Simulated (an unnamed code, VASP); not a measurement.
**Cross-check of Mn3AlC between VASP and the unnamed code**

Wanted: the spread between two codes on one cell, functional and k mesh. The cell is taken from a series of runs on this material, whose earlier steps may have relaxed, scaled, displaced or heated it; both programs get it as it stands.

Main program and level: unnamed code; plane waves, with VASP 6.6.1 beside it; PBEsol.

### 1. The starting structure

It takes space group Pm-3m (No. 221, cubic). The conventional cell has a = 3.758 Å, b = 3.758 Å, c = 3.758 Å, α = 90.00°, β = 90.00°, γ = 90.00°. Mn has 2 C at 1.88 Å and 4 Al at 2.66 Å and 8 Mn at 2.66 Å nearest. Nearest to Al lie 12 Mn at 2.66 Å. C has 6 Mn at 1.88 Å nearest. Farther neighbours are not listed.

### 2. The unnamed code: relaxation of cell and atoms, PBEsol

The unnamed code runs on its PAW soft_1 files.

The relaxed volume is the usual yardstick between codes: in a stiff, nearly cubic crystal its relative difference is about their pressure difference at one cell divided by the bulk modulus.

input.yaml reads:

```yaml
crystal:
  lattice:
    - [3.7577907722, 0.0, 0.0]
    - [0.0, 3.7577907722, 0.0]
    - [0.0, 0.0, 3.7577907722]
  atoms:
    - { symbol: Mn, position: [0.0, 0.5, 0.5], spin: 1.2 }
    - { symbol: Mn, position: [0.5, 0.5, 0.0], spin: 1.2 }
    - { symbol: Mn, position: [0.5, 0.0, 0.5], spin: 1.2 }
    - { symbol: Al, position: [0.0, 0.0, 0.0] }
    - { symbol: C, position: [0.5, 0.5, 0.5] }
kpoints:
  mp_grid: { grid: [12, 12, 12] }
hamiltonian:
  xc: pbesol
  pseudopotentials: { kind: paw, paw: { folder: soft_1 }, xc_functional: pbe }
scf:
  occupations: { method: gaussian, width: 0.15 }
output:
  forces: true
  stress: true
  eigenvalues: true
  populations: true
magnetization:
  spin_polarized: true
relax:
  adjacent_minimum: "off"
  f_tol: 0.001
  max_steps: 60
  cell: { stress_tol: 0.01 }
```

Run with:

```
$ dft run input.yaml --threads 4 --pin off --max-ram 10240MiB --backend cpu --events-out ev --progress --plain --runs-dir out
```

Numbers of over 12 decimals in the logs are rounded to 6 here.

The program printed:

```text
Engine: dft, x86_64-unknown-linux-gnu
Pseudopotentials: kind: paw
Pseudopotential: Mn, paw, valence charge 15, recommended cutoff 420 eV (normal), soft_1/Mn.paw
Pseudopotential: Al, paw, valence charge 3, recommended cutoff 420 eV (normal), soft_1/Al.paw
Pseudopotential: C, paw, valence charge 4, recommended cutoff 420 eV (normal), soft_1/C.paw
Functional definition: PBEsol
  exchange = pbesol_x
  correlation = pbesol_c
Crystal: 5 atoms, lattice volume = 53.064 Å³
Basis set: ecut = 420 eV, 1021 PW (Γ), exchange–correlation on 54×54×54 points (8 copies of the dense FFT grid, shifted against one another)
Bands: 34, of which v1, the nominal top of the filled ones, is band 26 counted from 1 (25 counted from 0)
Symmetry: 48 space group operations
Space group: Pm-3m (ITA 221), of the structure as read, at distance tolerance 3.8e-5 Å
Magnetic group: BNS 221.92 (UNI 1594), of the structure as read, at distance tolerance 3.8e-5 Å
k-points: 84 of 1728
Non-local potential: Mn, projectors of the file, l = 0: 3, l = 1: 2, l = 2: 3, l = 3: 1
Non-local potential: Al, projectors of the file, l = 0: 2, l = 1: 2, l = 2: 1
Non-local potential: C, projectors of the file, l = 0: 2, l = 1: 2, l = 2: 1
PAW form: soft (Blöchl's): semilocal exchange-correlation on the pseudo side does not see the compensation charge
PAW frozen core: Mn, regenerated for the run's functional, and the local potential with it (the file was generated under x = pbe(κ = 0.804, μ = 0.219515), c = pbe(β = 0.066725))
PAW frozen core: Al, regenerated for the run's functional, and the local potential with it (the file was generated under x = pbe(κ = 0.804, μ = 0.219515), c = pbe(β = 0.066725))
PAW frozen core: C, regenerated for the run's functional, and the local potential with it (the file was generated under x = pbe(κ = 0.804, μ = 0.219515), c = pbe(β = 0.066725))
PAW one-centre angular grid: Mn, 590 points (default); XC on 64 Gauss nodes
PAW one-centre angular grid: Al, 110 points (default); XC on 64 Gauss nodes
PAW one-centre angular grid: C, 110 points (default); XC on 64 Gauss nodes
Initial density: superposition of atomic densities (chi_scale 0.1, normalization cell, long waves kept (reshape's long-wave potential 0.00 eV rms))
Starting moments: Σ|m| = 3.6 μB on 3 of 5 sites
Initial wavefunctions: pseudopotential atomic-orbital guess
Functional: x = pbesol(κ = 0.804, μ = 0.123457), c = pbesol(β = 0.046)
SCF iter   1: F=—  HF=-12378.115168 eV  |F-HF|=—  |Δ(HF+E_count)|=         —  Δρ=5.41e-2 (↑5.41e-2 ↓5.25e-2)  dr2=6.32e0  dr2_m=1.70e-1  M=3.229 μB ∫|m|=3.395 μB  β_m=0.30  ethr=3.10e-3  ⟨swp⟩=5.0  Hψ=19624  notcnv=0
Mixer restart at iter 1: flushing history
preconditioner: auto → Kerker (q_TF=auto, 2.719 Å⁻¹)  [metal: Δε(μ)=0.011 eV  Ē_g=6.739 eV  σ=0.150 eV  W_gap=0.04  n_scr=18 (ndim 8)  ℏωp=27.0 eV  f_vac=0.000  D(μ)=3.59/eV (n_scr^D=32)]
spin=Collinear: Kerker preconditioning applied to the charge; magnetization (m = ρ↑ − ρ↓) channel mixes plain (no charge-response kernel on spin).
SCF iter   2: F=—  HF=-12375.960179 eV  |F-HF|=—  |Δ(HF+E_count)|=    2.15e0  Δρ=2.72e-2 (↑2.72e-2 ↓2.52e-2)  dr2=1.65e0  dr2_m=1.10e-1  M=3.363 μB ∫|m|=3.554 μB  β_m=0.38  ethr=3.10e-3  ⟨swp⟩=2.3  Hψ=10301  notcnv=0  defer=342
SCF iter   3: F=—  HF=-12377.316338 eV  |F-HF|=—  |Δ(HF+E_count)|=    1.36e0  Δρ=2.08e-2 (↑2.08e-2 ↓1.30e-2)  dr2=6.71e-1  dr2_m=4.39e-2  M=3.431 μB ∫|m|=3.664 μB  β_m=0.69  ethr=3.10e-3  ⟨swp⟩=2.0  Hψ=8332  notcnv=0  defer=338
SCF iter   4: F=—  HF=-12378.656390 eV  |F-HF|=—  |Δ(HF+E_count)|=    1.34e0  Δρ=1.61e-2 (↑1.61e-2 ↓8.18e-3)  dr2=3.84e-1  dr2_m=1.18e-2  M=3.512 μB ∫|m|=3.792 μB  β_m=0.80  ethr=1.29e-3  ⟨swp⟩=2.0  Hψ=8353  notcnv=0  defer=321
SCF iter   5: F=—  HF=-12378.693205 eV  |F-HF|=—  |Δ(HF+E_count)|=   3.68e-2  Δρ=6.72e-3 (↑5.15e-3 ↓6.72e-3)  dr2=5.17e-2  dr2_m=4.68e-4  M=3.565 μB ∫|m|=3.883 μB  β_m=0.90  ethr=7.39e-4  ⟨swp⟩=2.1  Hψ=9417  notcnv=0  defer=312
SCF iter   6: F=—  HF=-12378.713212 eV  |F-HF|=—  |Δ(HF+E_count)|=         —  Δρ=4.63e-3 (↑1.34e-3 ↓4.63e-3)  dr2=7.59e-3  dr2_m=3.26e-3  M=3.652 μB ∫|m|=3.986 μB  β_m=0.90  ethr=9.94e-5  ⟨swp⟩=2.1  Hψ=8789  notcnv=0  defer=302
Mixer restart at iter 6: flushing history
SCF iter   7: F=—  HF=-12378.717924 eV  |F-HF|=—  |Δ(HF+E_count)|=   4.71e-3  Δρ=3.71e-3 (↑3.71e-3 ↓8.65e-4)  dr2=3.69e-3  dr2_m=2.19e-3  M=3.697 μB ∫|m|=4.043 μB  β_m=0.93  ethr=1.46e-5  ⟨swp⟩=2.0  Hψ=10635  notcnv=0  defer=302
SCF iter   8: F=—  HF=-12378.716880 eV  |F-HF|=—  |Δ(HF+E_count)|=   1.04e-3  Δρ=1.77e-3 (↑1.77e-3 ↓1.32e-3)  dr2=3.58e-3  dr2_m=3.06e-5  M=3.678 μB ∫|m|=4.027 μB  β_m=0.78  ethr=7.09e-6  ⟨swp⟩=2.2  Hψ=10985  notcnv=0  defer=302
[...]
SCF iter   7: F=-12378.715706 eV  HF=-12378.715706 eV  |F-HF|=3.29e-10  |Δ(HF+E_count)|=  9.86e-10  Δρ=5.65e-7 (↑5.65e-7 ↓3.15e-7)  dr2=3.83e-10  dr2_m=9.65e-12  M=3.697 μB ∫|m|=4.051 μB  ethr=1.00e-12  ⟨swp⟩=2.0  Hψ=17736  notcnv=0
SCF 3 converged in 7 iterations: F = -12378.715706 eV  dr2 = 3.83e-10
relax step   3: F+E_penalty+E_count = -12378.71570588 eV  Δ(F+E_penalty+E_count) = +7.864e-6 eV  max|allowed force component| = 1.763e-29 eV/Å  Δτ_max = 0.0000 Å  P = +0.000 GPa  Ω = 53.074 Å³  energy of the carried Pulay correction = -2.051e-5 eV  (7 SCF iters, dr2 threshold 9.06e-10 eV, accepted)
Initial wavefunctions: pseudopotential atomic-orbital guess (no wavefunctions were taken with the density)
iter 1 solved again at ethr=4.32e-8 eV; its pass at ethr=3.10e-3 eV (dr2=2.25e-5 eV) is discarded
SCF iter   1: F=—  HF=-12378.715755 eV  |F-HF|=—  |Δ(HF+E_count)|=         —  Δρ=7.86e-7 (↑7.26e-7 ↓7.86e-7)  dr2=3.29e-10  dr2_m=8.18e-12  M=3.697 μB ∫|m|=4.051 μB  β_m=0.65  ethr=4.32e-8  ⟨swp⟩=3.5  Hψ=35770  notcnv=0
eigensolver tolerance schedule: the retry pair's looser diagonalisation over-reported the residual by 68267.22 of it (diagonalisation noise at 19.93 of the residual, at the tolerance the schedule requests for it); recorded, not acted on — ethr = c·dr2/N_el stays at c = 1.0e-1
SCF iter   2: F=—  HF=-12378.715755 eV  |F-HF|=—  |Δ(HF+E_count)|=   1.85e-7  Δρ=5.34e-7 (↑5.34e-7 ↓4.05e-7)  dr2=3.50e-10  dr2_m=7.92e-12  M=3.697 μB ∫|m|=4.051 μB  β_m=0.38  ethr=1.00e-12  ⟨swp⟩=3.5  Hψ=13994  notcnv=0
SCF iter   3: F=—  HF=-12378.715755 eV  |F-HF|=—  |Δ(HF+E_count)|=  2.29e-10  Δρ=3.08e-7 (↑2.71e-7 ↓3.08e-7)  dr2=2.89e-11  dr2_m=8.61e-13  M=3.697 μB ∫|m|=4.051 μB  β_m=0.53  ethr=1.00e-12  ⟨swp⟩=2.0  Hψ=7702  notcnv=0
SCF iter   4: F=—  HF=-12378.715755 eV  |F-HF|=—  |Δ(HF+E_count)|=  3.97e-10  Δρ=1.20e-7 (↑1.20e-7 ↓1.15e-7)  dr2=2.55e-11  dr2_m=3.96e-13  M=3.697 μB ∫|m|=4.051 μB  β_m=0.55  ethr=1.00e-12  ⟨swp⟩=1.0  Hψ=5712  notcnv=0
SCF iter   5: F=—  HF=-12378.715755 eV  |F-HF|=—  |Δ(HF+E_count)|=  8.73e-11  Δρ=1.06e-7 (↑1.06e-7 ↓4.93e-8)  dr2=8.99e-12  dr2_m=7.51e-13  M=3.697 μB ∫|m|=4.051 μB  β_m=0.49  ethr=1.00e-12  ⟨swp⟩=1.0  Hψ=5713  notcnv=0
SCF iter   6: F=—  HF=-12378.715755 eV  |F-HF|=—  |Δ(HF+E_count)|=  2.73e-11  Δρ=3.92e-8 (↑3.92e-8 ↓3.22e-8)  dr2=1.46e-12  dr2_m=2.62e-13  M=3.697 μB ∫|m|=4.051 μB  β_m=0.75  ethr=1.00e-12  ⟨swp⟩=1.0  Hψ=5717  notcnv=0
SCF iter   7: F=—  HF=-12378.715755 eV  |F-HF|=—  |Δ(HF+E_count)|=  7.28e-12  Δρ=3.22e-8 (↑3.22e-8 ↓1.19e-8)  dr2=8.30e-13  dr2_m=7.31e-14  M=3.697 μB ∫|m|=4.051 μB  β_m=0.78  ethr=1.00e-12  ⟨swp⟩=1.0  Hψ=5712  notcnv=0
SCF iter   8: F=-12378.715755 eV  HF=-12378.715755 eV  |F-HF|=3.64e-12  |Δ(HF+E_count)|=  1.82e-12  Δρ=8.81e-9 (↑8.81e-9 ↓5.89e-9)  dr2=1.11e-13  dr2_m=2.99e-15  M=3.697 μB ∫|m|=4.051 μB  ethr=1.00e-12  ⟨swp⟩=3.4  Hψ=18847  notcnv=0
SCF 4 converged in 8 iterations: F = -12378.715755 eV  dr2 = 1.11e-13
relax step   4: F+E_penalty+E_count = -12378.71575504 eV  Δ(F+E_penalty+E_count) = -4.916e-5 eV  max|allowed force component| = 1.917e-29 eV/Å  Δτ_max = 0.0000 Å  P = +0.001 GPa  Ω = 53.074 Å³  stress off target by 5.10e-4 GPa  SCF on the basis re-selected at this cell (its energy is not comparable with the rows above)  (8 SCF iters)
basis re-selected at this cell: Δ(F+E_penalty+E_count) = -4.916e-5 eV, ΔP = +0.000 GPa vs the last step (what re-selecting the basis moved, of the pressure what is left beyond the Pulay correction that the steps carried, after the strain that the cell walked since its last selection, with what the two solves' SCF thresholds leave and, on support functions, any second-order correction that the steps lacked; it is no m [...]
SCF converged after 8 iterations
Magnetization: 3.6971 μB (27.8485 up, 24.1515 down)
Absolute magnetization: 4.0511 μB (∫|ρ↑−ρ↓|, with the PAW one-centre terms)
Spin contamination: 0.0382 ħ² per cell (⟨S²⟩ above its minimum at these occupations)
Per-site moments (μB) at R_I (Å): [(1.090521, 0.775095), (1.090521, 0.775095), (1.090521, 0.775095), (-0.052711, 1.096151), (-0.085919, 0.775095)]
Free energy (F): -12378.715755 eV
Harris-Foulkes:  -12378.715755 eV  (|F-HF|=3.64e-12)
Internal energy: -12378.676736 eV  (E = F + TS)
E sigma→0 (E₀):  -12378.696246 eV
Entropy (-TS):   -0.039019 eV (-7.804 meV/atom)
Fermi energy:    15.866851 eV
--- Per-component energies (eV) ---
  E_band       = -606.351050
  E_kinetic    = 1080.663710
  E_local      = -7055.901194  (includes V_loc(G=0)·N_el)
  E_nonlocal   = 1405.044378
  E_hartree    = 2765.753217
  E_xc         = -416.687948
  E_vxc        = -514.489040  (∫ρ·V_xc dr)
  E_paw        = -4442.028157  (= ΣΔE_a)
  E_vpaw       = -1053.175613  (= ΣTr[D̂ρ^β])
  E_aug_tail   = 0.000261  (compensation charges beyond the density's cutoff)
  E_ewald      = -5716.070194
  E_core_change = 0.549191  (= ΣΔE_core)
  E_smearing   = -0.039019  (= −TS)
  E_closure    = 0.000000  (closes the sum)
  Σ components = -12378.715755   (vs F -12378.715755, Δ=0.00e0)
--- Forces (eV/Å), atoms counted from 1 ---
  atom   1  Mn     0.00000000     0.00000000    -0.00000000
  atom   2  Mn    -0.00000000     0.00000000     0.00000000
  atom   3  Mn    -0.00000000     0.00000000     0.00000000
  atom   4  Al    -0.00000000    -0.00000000    -0.00000000
  atom   5  C      0.00000000     0.00000000     0.00000000
  max |Σ_I F_I| component: 9.33e-30 eV/Å
--- Stress (GPa, compression-positive) ---
        0.000510       0.000000      -0.000000
        0.000000       0.000510      -0.000000
       -0.000000      -0.000000       0.000510
  P = ⅓ Tr σ = 0.0005 GPa (0.005 kbar)
--- Band table (eV; the first three rows and the last of 168) ---
  k-point 0 ↑: bands = [... 22 lower, 14.9061, 14.9061, 14.9061, 15.3484, 15.3484, 16.6140, 16.7070, 16.7070, ... 4 higher]
  k-point 1 ↑: bands = [... 22 lower, 14.8776, 14.9281, 14.9281, 15.3500, 15.3607, 16.5732, 16.7071, 16.7470, ... 4 higher]
  k-point 2 ↑: bands = [... 22 lower, 14.7972, 14.9797, 14.9797, 15.2641, 15.3532, 16.4529, 16.7074, 16.8677, ... 4 higher]
  k-point 83 ↓: bands = [... 22 lower, 14.9135, 15.2384, 15.2384, 15.2384, 17.0234, 17.0234, 17.6505, 17.6505, ... 4 higher]
--- Relaxed structure (3 steps of the walk, 3 accepted, 1 SCFs on fresh bases) ---
  F+E_penalty+E_count = -12378.71575504 eV   max|allowed force component| = 1.917e-29 eV/Å   (the final SCF, on the basis selected at the relaxed cell)
  cell:  # Å, volume = 53.0742 Å³
    - [3.758039, 0, 0]
    - [0, 3.758039, 0.0]
    - [0, 0.0, 3.758039]
  atoms:
    - { symbol: Mn, position: [0, 0.5, 0.5] }
    - { symbol: Mn, position: [0.5, 0.5, 0] }
    - { symbol: Mn, position: [0.5, 0, 0.5] }
    - { symbol: Al, position: [0, 0, 0] }
    - { symbol: C, position: [0.5, 0.5, 0.5] }
--- Löwdin populations: 5 sites ---
  site symbol       q [e]    m [muB]
     0     Mn     14.4183     1.3309
     1     Mn     14.4183     1.3309
     2     Mn     14.4183     1.3309
     3     Al      3.5234    -0.1576
     4      C      4.8081    -0.1383
  spilling = 0.007953 (of n_electrons = 52.000000)
```

Wall time 13 s (4 threads of AMD EPYC 9R14 (Zen 4), shared host); peak memory 0.6 GiB.

[end of part 1 of 2]

[Lines on the potential files, build, host, timing and source positions are cut from VASP's logs without a mark.]

[Logs are printed without paths, hosts, clocks, repeated set-up lines and the standing remarks that a program may print on its own settings, such as how far it seeks lower states.]

[Hosts, paths, dates, database ids (printed as entryN), source tags and the programs' standing remarks are cut or masked in the printed files.]

[VASP runs that did not converge can be left out without a line of their own.]
